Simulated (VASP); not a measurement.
# CeCuSn (P6_3/mmc) in VASP: relaxation of cell and atoms with BLYP+D3(BJ)

Aim: the relaxation of cell and atoms of CeCuSn with BLYP+D3(BJ).

Program: VASP 6.6.1. These are calculated values, not measurements. Logs are shortened: lines on timing, memory, paths and dates and some standing lists are left out, and cuts for length are marked.

### 1 The cell of the first run

Symmetry: P6_3/mmc, No. 194, hexagonal system. The conventional cell has a = 4.583 Å, b = 4.583 Å, c = 7.865 Å, α = 90.00°, β = 90.00°, γ = 120.00°. Ce (site symmetry -3m) has 6 Cu at 3.30 Å and 6 Sn at 3.30 Å and 2 Ce at 3.93 Å within 4.3 Å. Cu (site symmetry -6m2) has 3 Sn at 2.65 Å and 6 Ce at 3.30 Å within 3.5 Å. Within 3.5 Å of Sn (site symmetry -6m2) lie 3 Cu at 2.65 Å and 6 Ce at 3.30 Å.

### 2 Relaxation of cell and atoms, BLYP+D3(BJ), collinear spin, antiferromagnetic start

INCAR

```
PREC = Accurate
ENCUT = 600
EDIFF = 1E-7
ISMEAR = 0
SIGMA = 0.1
LREAL = F
LASPH = T
NELM = 150
ALGO = Normal
ISIF = 3
LWAVE = F
LCHARG = F
ISPIN = 2
MAGMOM = 1 -1 0 0 0 0
LORBIT = 11
LMAXMIX = 6
GGA = B5
ALDAX = 1.0
AGGAX = 1.0
AGGAC = 1.0
ALDAC = 0.0
IVDW = 12
VDW_S6 = 1.0
VDW_S8 = 2.6996
VDW_A1 = 0.4298
VDW_A2 = 4.2359
IBRION = 2
NSW = 80
EDIFFG = -0.005
KPAR = 4
```

KPOINTS

```
regular mesh
0
Gamma
  9 9 4
```

POSCAR

```
CeCuSn
1.0
    4.5830000000      0.0000000000      0.0000000000
   -2.2915000000      3.9689944255      0.0000000000
    0.0000000000      0.0000000000      7.8650000000
Ce Cu Sn
2 2 2
Direct
    0.0000000000      0.0000000000      0.0000000000
    0.0000000000      0.0000000000      0.5000000000
    0.3333333333      0.6666666667      0.2500000000
    0.6666666667      0.3333333333      0.7500000000
    0.3333333333      0.6666666667      0.7500000000
    0.6666666667      0.3333333333      0.2500000000
```

Potentials or basis: VASP PAW PBE potentials, release 64 (Ce, Cu, Sn_d).

Launch:

```sh
$ cat potpaw_PBE.64/Ce/POTCAR potpaw_PBE.64/Cu/POTCAR potpaw_PBE.64/Sn_d/POTCAR > POTCAR
$ mpirun -np 4 vasp_std > vasp.out
```

OUTCAR:

```text
PREC = Accurate
   ENCUT = 600
   EDIFF = 1E-7
   ISMEAR = 0
   LREAL = F
   LASPH = T
   NELM = 150
   ISIF = 3
   ISPIN = 2
   LORBIT = 11
   GGA = B5
   IVDW = 12
   IBRION = 2
   NSW = 80
   EDIFFG = -0.005
 IVDW          = 12

 ion  position               nearest neighbor table
   1  0.000  0.000  0.000-   5 3.30   6 3.30   5 3.30   6 3.30   6 3.30   5 3.30
   2  0.000  0.000  0.500-   5 3.30   6 3.30   5 3.30   6 3.30   6 3.30   5 3.30
   3  0.333  0.667  0.250-   6 2.65   6 2.65   6 2.65
   4  0.667  0.333  0.750-   5 2.65   5 2.65   5 2.65
   5  0.333  0.667  0.750-   4 2.65   4 2.65   4 2.65   1 3.30   2 3.30   2 3.30   1 3.30   2 3.30
                             1 3.30
   6  0.667  0.333  0.250-   3 2.65   3 2.65   3 2.65   1 3.30   2 3.30   1 3.30   2 3.30   1 3.30
                             2 3.30

  LATTYP: Found a hexagonal cell.
 ALAT       =     4.5830000000
 C/A-ratio  =     1.7161248091

  Lattice vectors:

 A1 = (   4.5830000000,   0.0000000000,   0.0000000000)
 A2 = (  -2.2915000000,   3.9689944255,   0.0000000000)
 A3 = (   0.0000000000,   0.0000000000,   7.8650000000)

Analysis of symmetry for initial positions (statically):
=====================================================================
 Subroutine PRICEL returns:
 Original cell was already a primitive cell.

 Routine SETGRP: Setting up the symmetry group for a
 hexagonal supercell.

 Subroutine GETGRP returns: Found 24 space group operations
 (whereof 12 operations were pure point group operations)
 out of a pool of 24 trial point group operations.

The static configuration has the point symmetry D_3d.
 The point group associated with its full space group is D_6h.

Analysis of symmetry for dynamics (positions and initial velocities):
=====================================================================
 Subroutine PRICEL returns:
 Original cell was already a primitive cell.

 Routine SETGRP: Setting up the symmetry group for a
 hexagonal supercell.

 Subroutine GETGRP returns: Found 24 space group operations
 (whereof 12 operations were pure point group operations)
 out of a pool of 24 trial point group operations.

The dynamic configuration has the point symmetry D_3d.
 The point group associated with its full space group is D_6h.

Analysis of structural, dynamic, and magnetic symmetry:
=====================================================================
 Subroutine PRICEL returns:
 Original cell was already a primitive cell.

 Routine SETGRP: Setting up the symmetry group for a
 hexagonal supercell.

 Subroutine GETGRP returns: Found 24 space group operations
 (whereof 12 operations were pure point group operations)
 out of a pool of 24 trial point group operations.

The overall configuration has the point symmetry D_3d.
 The point group associated with its full space group is D_6h.

 Subroutine INISYM returns: Found 24 space group operations
 (whereof 12 operations are pure point group operations),
 and found     1 'primitive' translations

----------------------------------------------------------------------------------------

                                     Primitive cell

  volume of cell :     143.0636

  direct lattice vectors                    reciprocal lattice vectors
     4.583000000  0.000000000  0.000000000     0.218197687  0.125976493  0.000000000
    -2.291500000  3.968994426  0.000000000     0.000000000  0.251952987  0.000000000
     0.000000000  0.000000000  7.865000000     0.000000000  0.000000000  0.127145582

  length of vectors
     4.583000000  4.583000000  7.865000000     0.251952987  0.251952987  0.127145582

  position of ions in fractional coordinates (direct lattice)
     0.000000000  0.000000000  0.000000000
     0.000000000  0.000000000  0.500000000
     0.333333333  0.666666667  0.250000000
     0.666666667  0.333333333  0.750000000
     0.333333333  0.666666667  0.750000000
     0.666666667  0.333333333  0.250000000

  ion indices of the primitive-cell ions
   primitive index   ion index
                 1           1
                 2           2
                 3           3
                 4           4
                 5           5
                 6           6

----------------------------------------------------------------------------------------

 KPOINTS: regular mesh

Automatic generation of k-mesh.
 Grid dimensions read from file:
 generate k-points for:    9    9    4

 Generating k-lattice:

  Cartesian coordinates                     Fractional coordinates (reciprocal lattice)
     0.024244187  0.013997388  0.000000000     0.111111111 -0.000000000  0.000000000
     0.000000000  0.027994776  0.000000000     0.000000000  0.111111111  0.000000000
     0.000000000  0.000000000  0.031786395     0.000000000  0.000000000  0.250000000

  Length of vectors
     0.027994776  0.027994776  0.031786395

  Shift w.r.t. Gamma in fractional coordinates (k-lattice)
     0.000000000  0.000000000  0.000000000

 Subroutine IBZKPT returns following result:
 ===========================================

 Found     36 irreducible k-points:

 Following reciprocal coordinates:
            Coordinates               Weight
  0.000000  0.000000  0.000000      1.000000
  0.111111 -0.000000  0.000000      6.000000
  0.222222  0.000000  0.000000      6.000000
  0.333333 -0.000000  0.000000      6.000000
  0.444444  0.000000  0.000000      6.000000
  0.111111  0.111111  0.000000      6.000000
[... 16 lines left out ...]
  0.333333  0.222222  0.250000     24.000000
  0.333333  0.333333  0.250000      4.000000
 [... further k-points ...]
   k-points           NKPTS =     36   k-points in BZ     NKDIM =     36   number of bands    NBANDS=     44
   number of dos      NEDOS =    301   number of ions     NIONS =      6
   total plane-waves  NPLWV = 102400
   dimension x,y,z NGX =    40 NGY =   40 NGZ =   64
   dimension x,y,z NGXF=    80 NGYF=   80 NGZF=  128
   ions per type =               2   2   2
   NGX,Y,Z   is equivalent  to a cutoff of  14.51, 14.51, 13.53 a.u.
   NGXF,Y,Z  is equivalent  to a cutoff of  29.02, 29.02, 27.06 a.u.
 SYSTEM =  unknown system
   PREC   = accura    normal or accurate (medium, high low for compatibility)
   ISTART =      0    job   : 0-new  1-cont  2-samecut
   ICHARG =      2    charge: 1-file 2-atom 10-const
   ISPIN  =      2    spin polarized calculation?
   LNONCOLLINEAR =      F non collinear calculations
   LSORBIT =      F    spin-orbit coupling
   LASPH  =      T    aspherical Exc in radial PAW
   ENCUT  =  600.0 eV  44.10 Ry    6.64 a.u.   9.15  9.15 15.71*2*pi/ulx,y,z
   NELM   =    150;   NELMIN=  2; NELMDL= -5     # of ELM steps
   EDIFF  = 0.1E-06   stopping-criterion for ELM
   LREAL  =      F    real-space projection
   EDIFFG = -.5E-02   stopping-criterion for IOM
   NSW    =     80    number of steps for IOM
   IBRION =      2    ionic relax: 0-MD 1-quasi-New 2-CG
   NFREE  =      1    steps in history (QN), initial steepest desc. (CG)
   ISIF   =      3    stress and relaxation
   ISYM   =      2    0-nonsym 1-usesym 2-fastsym
   POTIM  = 0.5000    time-step for ionic-motion
   TEBEG  =    0.0;   TEEND  =   0.0 temperature during run
   PSTRESS=    0.0 pullay stress
   NELECT =      74.0000    total number of electrons
   NUPDOWN=      -1.0000    fix difference up-down
   EMIN   =  10.00;   EMAX   =-10.00  energy-range for DOS
   EFERMI =   0.00;   METHOD = LEGACY
   ISMEAR =     0;   SIGMA  =   0.10  broadening in eV -4-tet -1-fermi 0-gaus
   EFERMI_NEDOS =   21; number of points for ismear=-14 and -15
   IALGO  =     38    algorithm
   IMIX   =      4    mixing-type and parameters
     AMIX     =   0.40;   BMIX     =  1.00
     AMIX_MAG =   1.60;   BMIX_MAG =  1.00
  volume/ion in A,a.u.               =      23.84       160.91
  Fermi-wavevector in a.u.,A,eV,Ry     =   1.314142  2.483369 23.496852  1.726970
  Thomas-Fermi vector in A             =   2.444416
   LORBIT       =     11    0 simple, 1 ext, 2 COOP (PROOUT), +10 PAW based schemes
   GGA     = B5    functional components
   LHFCALC =     F    Hartree Fock is set to
   AEXX    =    0.0000 exact exchange contribution
   IVDW    =    12    specifies the selected vdW correction
   LEPSILON=     F    determine dielectric tensor
   LRPA    =     F    only Hartree local field effects (RPA)
 conjugate gradient relaxation of ions
 spin polarized calculation
 Gauss-broadening in eV      SIGMA  =   0.10
  energy-cutoff  :      600.00
  volume of cell :      143.06
 maximum number of plane-waves:      4809
 NGX is ok and might be reduce to    40
   NGX = 19   NGY = 19   NGZ = 31

--------------------------------------- Ionic step        1  -------------------------------------------

 number of electron      74.0000005 magnetization       0.0000000

 number of electron      74.0000005 magnetization      -0.0000000

 Free energy of the ion-electron system (eV)
  ---------------------------------------------------
  ext. energy  EPLUGINS =         0.00000000
  ---------------------------------------------------
  free energy    TOTEN  =       -24.63774087 eV

  energy without entropy =      -24.53997173  energy(sigma->0) =      -24.58885630

------------------------ aborting loop because EDIFF is reached ----------------------------------------

 Edisp (eV)   -6.27105

 E8    (eV) :    -4.8840
[... 121 lines left out ...]
  FREE ENERGIE OF THE ION-ELECTRON SYSTEM (eV)
  ---------------------------------------------------
  free  energy   TOTEN  =       -30.9567694827 eV

  energy  without entropy=      -30.8631695633  energy(sigma->0) =      -30.90996952

[... ionic steps 4 to 9 ...]

--------------------------------------- Ionic step       10  -------------------------------------------

 number of electron      73.9999989 magnetization      -0.0000000

 number of electron      73.9999989 magnetization       0.0000000
[... 89 lines left out ...]
 number of electron      73.9999989 magnetization       0.0000000

 number of electron      73.9999989 magnetization      -0.0000000

 Free energy of the ion-electron system (eV)
  ---------------------------------------------------
  ext. energy  EPLUGINS =         0.00000000
  ---------------------------------------------------
  free energy    TOTEN  =       -24.39054018 eV

  energy without entropy =      -24.29952551  energy(sigma->0) =      -24.34503284

 E-fermi :   8.5598     XC(G=0): -10.3161

 val. band max:        8.5577843937   @ k =   0.3333   0.2222   0.2500
 cond. band min:       8.5613761042   @ k =   0.1111  -0.0000   0.0000
 fundamental gap:      0.0035917105
 Fermi energy:         8.5598345222

 spin component 1

 k-point     1 :       0.0000    0.0000    0.0000
  band No.  band energies     occupation
      1     -26.2021      1.00000
      2     -25.8462      1.00000
      3     -12.2332      1.00000
      4     -12.2332      1.00000
      5     -12.2189      1.00000
      6     -12.2189      1.00000
[... 1117 lines left out ...]
     43       8.9454      0.00000
     44       9.1871      0.00000

 [... further k-points ...]

 spin component 2

 k-point     1 :       0.0000    0.0000    0.0000
  band No.  band energies     occupation
      1     -26.2021      1.00000
      2     -25.8462      1.00000
      3     -12.2332      1.00000
      4     -12.2332      1.00000
      5     -12.2189      1.00000
      6     -12.2189      1.00000
[... 1156 lines left out ...]
  FREE ENERGIE OF THE ION-ELECTRON SYSTEM (eV)
  ---------------------------------------------------
  free  energy   TOTEN  =       -30.9625511777 eV

  energy  without entropy=      -30.8715365097  energy(sigma->0) =      -30.91704384

 reached required accuracy - stopping structural energy minimisation

 total charge

# of ion       s       p       d       f       tot
--------------------------------------------------
    1        2.066   5.698   0.817   1.070   9.652
    2        2.066   5.698   0.817   1.070   9.652
    3        0.486   0.337   9.195   0.000  10.018
    4        0.486   0.337   9.195   0.000  10.018
    5        1.148   1.424   9.975   0.000  12.548
    6        1.148   1.424   9.975   0.000  12.548
--------------------------------------------------
tot          7.401  14.919  39.975   2.141  64.436

 magnetization (x)

# of ion       s       p       d       f       tot
--------------------------------------------------
    1       -0.002  -0.003   0.028   0.753   0.776
    2        0.002   0.003  -0.028  -0.753  -0.776
    3        0.000   0.000   0.000   0.000   0.000
    4        0.000   0.000   0.000   0.000   0.000
    5        0.000   0.000   0.000   0.000   0.000
    6        0.000   0.000   0.000   0.000   0.000
--------------------------------------------------
tot          0.000   0.000   0.000  -0.000  -0.000
```

Wall time 33 min (4 MPI ranks of Intel Xeon 6975P-C (Granite Rapids), shared host); peak memory 0.77 GiB.

What came out:

```
Free energy                                           : -30.9626 eV
Relaxed volume                                        : 22.79 Å³/atom
Relaxed cell                                          : a = 4.532 Å, b = 4.532 Å, c = 7.687 Å, α = 90.00°, β = 90.00°, γ = 120.00°
Space group after relaxing (to 0.05 Å)                : P6_3/mmc (No. 194)
Energy gained by relaxing                             : 9.0 meV/atom
Ionic steps                                           : 12
Pressure after relaxing                               : 0.0 GPa
Band gap on the k mesh                                : zero (filled and empty bands overlap)
Net moment                                            : 0.00 μB per cell
Site moments                                          : Ce +0.78, -0.78; Cu +0.00; Sn +0.00 μB
Valence electrons inside the program's atomic spheres : Ce 9.65; Cu 10.02; Sn 12.55
Dispersion energy per atom                            : -1.095 eV
```

Step by step:
```csv
step,energy change (eV),largest force (eV/Å),pressure (GPa),volume (Å³)
1,0.0000,0.0000,-2.77,143.06
2,-0.0333,0.0000,1.61,134.68
3,-0.0480,0.0000,-0.08,137.64
4,-0.0480,0.0000,-0.03,137.54
5,-0.0480,0.0000,0.03,137.43
6,-0.0485,0.0000,0.02,137.32
7,-0.0535,0.0000,-0.03,137.00
8,-0.0527,0.0000,-0.03,136.34
9,-0.0538,0.0000,-0.03,136.77
10,-0.0538,0.0000,-0.03,136.78
11,-0.0537,0.0000,0.07,136.59
12,-0.0538,0.0000,-0.01,136.73
```

Final structure:
```
CELL_PARAMETERS angstrom
4.53205 0.00000 0.00000
-2.26602 3.92487 0.00000
0.00000 0.00000 7.68684
ATOMIC_POSITIONS crystal
Ce 0.00000 0.00000 0.00000
Ce 0.00000 0.00000 0.50000
Cu 0.33333 0.66667 0.25000
Cu 0.66667 0.33333 0.75000
Sn 0.33333 0.66667 0.75000
Sn 0.66667 0.33333 0.25000
```

Levels at points of the mesh, in eV from the Fermi level:
Spin up:
```
           k point  band 35  band 36  band 37  band 38  band 39  band 40
(0.00, 0.00, 0.00)    -0.20    -0.20    -0.01     0.03     0.18     0.18
(0.00, 0.00, 0.50)    -0.54    -0.54    -0.22     0.13     0.13     0.26
```
Spin down:
| k point | band 33 | band 34 | band 35 | band 36 | band 37 | band 38 | band 39 | band 40 | band 41 | band 42 |
| --- | --- | --- | --- | --- | --- | --- | --- | --- | --- | --- |
| (0.00, 0.00, 0.00) | -1.01 | -0.29 | -0.20 | -0.20 | -0.01 | 0.03 | 0.18 | 0.18 | 0.34 | 0.50 |
| (0.00, 0.00, 0.50) | -0.59 | -0.59 | -0.54 | -0.54 | -0.22 | 0.13 | 0.13 | 0.26 | 0.28 | 0.50 |

Caveat: the magnetic or orbital state may not be the lowest; the PAW data sets were made with another functional, which shifts forces and pressure a little; spin-orbit coupling is left out, which moves the levels of the heavy elements; without U or exact exchange the f levels are misplaced, which can shift volumes; pairwise dispersion overbinds metals, which lowers pressure and volume.
